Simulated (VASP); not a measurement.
# Na3PS4 (P1) in VASP: single point with PBEsol

Aim: the single point of Na3PS4 with PBEsol.

All numbers are computed with VASP 6.6.1; they aren't measurements. Logs are shortened: lines on timing, memory, paths and dates and some standing lists are left out, and cuts for length are marked.

**1. The cell of the first run**

The typed cell holds 16 atoms: a = 6.947 Å, b = 6.947 Å, c = 6.947 Å, α = 90.00°, β = 90.00°, γ = 90.00°.

**2. Single point, PBEsol**

The input, INCAR:

```
SYSTEM = Na3PS4
PREC = Accurate ; ENCUT = 520
EDIFF = 1E-6 ; ISMEAR = -1
SIGMA = 0.02 ; LREAL = Auto
LASPH = .True. ; NELM = 100
ALGO = Normal ; ISIF = 2
LWAVE = .False. ; LCHARG = .False.
GGA = PS ; NBANDS = 64
```

The input, KPOINTS:

```
Automatic mesh
0
Gamma
  2 2 2
  0.5 0.5 0.5
```

The input, POSCAR:

```
Na3PS4
1.0
    6.9466685600      0.0000000000      0.0000000000
    0.0000000000      6.9466685600      0.0000000000
    0.0000000000      0.0000000000      6.9466685600
Na P S
6 2 8
Direct
    0.5070787486     -0.0188568087      0.0136743245
    0.0035624271      0.5353440959      0.4865402705
   -0.0265138603      0.0487019061      0.4996246719
    0.4876752030      0.4511510767     -0.0103439511
    0.0039397302      0.5007947291     -0.0097000453
    0.4880208363      0.0004559020      0.4984164668
    0.0015991838      0.0076482705      0.0087853623
    0.5021432892      0.4896275057      0.4980456416
    0.8242800057      0.1877933269      0.1585709741
    0.3342403600      0.6524933442      0.6860996690
    0.3263452086      0.3233855165      0.3243924740
    0.8388888788      0.8285561561      0.8272509262
    0.1830055643      0.1739029277      0.8379931977
    0.6638294256      0.6725523119      0.3184523604
    0.1604734687      0.8318637848      0.1911981245
    0.6913061935      0.3194704024      0.6650667093
```

Potentials or basis: VASP PAW PBE potentials, release 64 (Na_pv, P, S).

Command:

```bash
$ cat potpaw_PBE.64/Na_pv/POTCAR potpaw_PBE.64/P/POTCAR potpaw_PBE.64/S/POTCAR > POTCAR
$ mpirun -np 1 vasp_std > vasp.out
```

OUTCAR:

```text
SYSTEM = Na3PS4
   PREC = Accurate
   ENCUT = 520
   EDIFF = 1E-6
   ISMEAR = -1
   LREAL = Auto
   LASPH = .True.
   NELM = 100
   ISIF = 2
   GGA = PS

 ion  position               nearest neighbor table
   1  0.507  0.981  0.014-
   2  0.004  0.535  0.487-
   3  0.973  0.049  0.500-   9 2.76
   4  0.488  0.451  0.990-  11 2.73  10 2.75
   5  0.004  0.501  0.990-   9 2.77  12 2.79
   6  0.488  0.000  0.498-  11 2.78
   7  0.002  0.008  0.009-   9 2.04  15 2.08  13 2.08  12 2.10
   8  0.502  0.490  0.498-  11 2.07  10 2.08  14 2.11  16 2.11
   9  0.824  0.188  0.159-   7 2.04   3 2.76   5 2.77
  10  0.334  0.652  0.686-   8 2.08   4 2.75
  11  0.326  0.323  0.324-   8 2.07   4 2.73   6 2.78
  12  0.839  0.829  0.827-   7 2.10   5 2.79
  13  0.183  0.174  0.838-   7 2.08
  14  0.664  0.673  0.318-   8 2.11
  15  0.160  0.832  0.191-   7 2.08
  16  0.691  0.319  0.665-   8 2.11

  LATTYP: Found a simple cubic cell.
 ALAT       =     6.9466685600

  Lattice vectors:

 A1 = (   6.9466685600,   0.0000000000,   0.0000000000)
 A2 = (   0.0000000000,   6.9466685600,   0.0000000000)
 A3 = (   0.0000000000,   0.0000000000,   6.9466685600)

Analysis of symmetry for initial positions (statically):
=====================================================================
 Subroutine PRICEL returns:
 Original cell was already a primitive cell.

 Routine SETGRP: Setting up the symmetry group for a
 simple cubic supercell.

 Subroutine GETGRP returns: Found  1 space group operations
 (whereof  1 operations were pure point group operations)
 out of a pool of 48 trial point group operations.

The static configuration has the point symmetry C_1 .

Analysis of symmetry for dynamics (positions and initial velocities):
=====================================================================
 Subroutine PRICEL returns:
 Original cell was already a primitive cell.

 Routine SETGRP: Setting up the symmetry group for a
 simple cubic supercell.

 Subroutine GETGRP returns: Found  1 space group operations
 (whereof  1 operations were pure point group operations)
 out of a pool of 48 trial point group operations.

The dynamic configuration has the point symmetry C_1 .
[... 105 lines left out ...]
   NELM   =    100;   NELMIN=  2; NELMDL= -5     # of ELM steps
   EDIFF  = 0.1E-05   stopping-criterion for ELM
   LREAL  =      T    real-space projection
   EDIFFG = 0.1E-04   stopping-criterion for IOM
   NSW    =      0    number of steps for IOM
   IBRION =     -1    ionic relax: 0-MD 1-quasi-New 2-CG
   NFREE  =      0    steps in history (QN), initial steepest desc. (CG)
   ISIF   =      2    stress and relaxation
   ISYM   =      2    0-nonsym 1-usesym 2-fastsym
   POTIM  = 0.5000    time-step for ionic-motion
   TEBEG  =    0.0;   TEEND  =   0.0 temperature during run
   PSTRESS=    0.0 pullay stress
   NELECT =     100.0000    total number of electrons
   NUPDOWN=      -1.0000    fix difference up-down
   EMIN   =  10.00;   EMAX   =-10.00  energy-range for DOS
   EFERMI =   0.00;   METHOD = LEGACY
   ISMEAR =    -1;   SIGMA  =   0.02  broadening in eV -4-tet -1-fermi 0-gaus
   EFERMI_NEDOS =   21; number of points for ismear=-14 and -15
   IALGO  =     38    algorithm
   IMIX   =      4    mixing-type and parameters
     AMIX     =   0.40;   BMIX     =  1.00
     AMIX_MAG =   1.60;   BMIX_MAG =  1.00
  volume/ion in A,a.u.               =      20.95       141.39
  Fermi-wavevector in a.u.,A,eV,Ry     =   1.093868  2.067111 16.280013  1.196547
  Thomas-Fermi vector in A             =   2.230162
   LORBIT       =      0    0 simple, 1 ext, 2 COOP (PROOUT), +10 PAW based schemes
   GGA     = PS    functional components
   LHFCALC =     F    Hartree Fock is set to
   AEXX    =    0.0000 exact exchange contribution
   IVDW    =     0    specifies the selected vdW correction
   LEPSILON=     F    determine dielectric tensor
   LRPA    =     F    only Hartree local field effects (RPA)
 non-spin polarized calculation
  energy-cutoff  :      520.00
  volume of cell :      335.22
 maximum number of plane-waves:      9033
 NGX is ok and might be reduce to    54
   NGX = 25   NGY = 25   NGZ = 25

 number of electron     100.0000010 magnetization

 Free energy of the ion-electron system (eV)
  ---------------------------------------------------
  ext. energy  EPLUGINS =         0.00000000
  ---------------------------------------------------
  free energy    TOTEN  =       -69.18100386 eV

  energy without entropy =      -69.18100386  energy(sigma->0) =      -69.18100386

 E-fermi :   2.7332     XC(G=0):  -8.8742

 val. band max:        2.2214748713   @ k =   0.2500  -0.2500   0.2500
 cond. band min:       5.0221744002   @ k =  -0.2500   0.2500   0.2500
 fundamental gap:      2.8006995289
 Fermi energy:         2.7331973404

 k-point     1 :       0.2500    0.2500    0.2500
  band No.  band energies     occupation
      1     -20.3903      2.00000
      2     -20.3801      2.00000
      3     -20.3629      2.00000
      4     -20.3530      2.00000
      5     -20.3411      2.00000
      6     -20.3200      2.00000
[... 249 lines left out ...]
     61       8.0576      0.00000
     62       8.1567      0.00000
 [bands above 62 left out]

------------------------ aborting loop because EDIFF is reached ----------------------------------------

  FORCE on cell =-STRESS in cart. coord.  units (eV):
  Direction    XX          YY          ZZ          XY          YZ          ZX
  --------------------------------------------------------------------------------------
  -------------------------------------------------------------------------------------
  Total       -1.7423413     -1.6621836     -2.0707770     -0.4079573     -0.1044123     -0.2912803
  in kB       -8.3274893     -7.9443769     -9.8972416     -1.9498247     -0.4990369     -1.3921692
  external PRESSURE =      -8.7230359 kB  Pullay stress =       0.0000000 kB

 VOLUME and BASIS-vectors are now :
 -----------------------------------------------------------------------------
  energy-cutoff  :      520.00
  volume of cell :      335.22
      direct lattice vectors                 reciprocal lattice vectors
     6.946668560  0.000000000  0.000000000     0.143953896  0.000000000  0.000000000
     0.000000000  6.946668560  0.000000000     0.000000000  0.143953896  0.000000000
     0.000000000  0.000000000  6.946668560     0.000000000  0.000000000  0.143953896

 POSITION                                       TOTAL-FORCE (eV/Angst)
 -----------------------------------------------------------------------------------
      3.52251      6.81568      0.09499        -0.085303     -0.229948     -0.072307
      0.02475      3.71886      3.37983        -0.023367      0.074183      0.024658
      6.76249      0.33832      3.47073         0.124181     -0.117456      0.127992
      3.38772      3.13400      6.87481         0.218281      0.148699      0.072942
      0.02737      3.47885      6.87929        -0.015686      0.152438     -0.032622
      3.39012      0.00317      3.46233        -0.076118     -0.190013      0.151324
[... 8 lines left out ...]
      1.11476      5.77868      1.32819        -0.073938      0.301075     -0.140821
      4.80227      2.21926      4.62000        -0.506239      0.360152     -0.515522
 -----------------------------------------------------------------------------------
    total drift:                                0.004403      0.009791      0.002784

  FREE ENERGIE OF THE ION-ELECTRON SYSTEM (eV)
  ---------------------------------------------------
  free  energy   TOTEN  =       -69.1810038595 eV

  energy  without entropy=      -69.1810038595  energy(sigma->0) =      -69.18100386
```

stdout:

```text
POSCAR found type information on POSCAR NaP S
 POSCAR found :  3 types and      16 ions
 scaLAPACK will be used
 -----------------------------------------------------------------------------
|                                                                             |
|                                                                             |
|     You enforced a specific xc type in the INCAR file but a different       |
|     I HOPE YOU KNOW WHAT YOU ARE DOING!                                     |
|                                                                             |
 -----------------------------------------------------------------------------

 LDA part: xc-table for (Slater+PW92), standard interpolation
 POSCAR, INCAR and KPOINTS ok, starting setup
 FFT: planning ... GRIDC
 FFT: planning ... GRID_SOFT
 FFT: planning ... GRID
 WAVECAR not read
 entering main loop
```

It took 80 s on 1 thread of AMD EPYC 9R45 (Zen 5), shared host; peak memory 0.37 GiB.

What came out:

* Free energy: -69.1810 eV
* Pressure: -0.9 GPa
* Largest force: 0.949 eV/Å
* Band gap on the k mesh: 2.80 eV

Forces in eV/Å, atoms in the order of the input:
```
Na  -0.085 -0.230 -0.072
Na  -0.023  0.074  0.025
Na   0.124 -0.117  0.128
Na   0.218  0.149  0.073
Na  -0.016  0.152 -0.033
Na  -0.076 -0.190  0.151
P    0.145 -0.661 -0.666
P    0.407  0.412  0.121
S   -0.168 -0.002  0.206
S    0.242 -0.038 -0.428
S    0.026  0.018  0.370
S    0.194  0.431  0.273
S   -0.049 -0.266  0.136
S   -0.358 -0.395  0.371
S   -0.074  0.301 -0.141
S   -0.506  0.360 -0.516
```

Stress tensor (GPa, compression positive):
```
-0.83 -0.19 -0.14
-0.19 -0.79 -0.05
-0.14 -0.05 -0.99
```

Levels at points of the mesh, in eV from the valence-band top:
```tsv
k point	band 47	band 48	band 49	band 50	band 51	band 52	band 53	band 54
(0.25, 0.25, 0.25)	-0.46	-0.35	-0.32	-0.05	2.81	3.33	3.91	4.03
```

Caveat: the atoms stand as in a frame of molecular dynamics; the PAW data sets were made with another functional, which shifts forces and pressure a little; a shifted mesh leaves out Γ, where band edges can lie. A k mesh can miss the band edges.
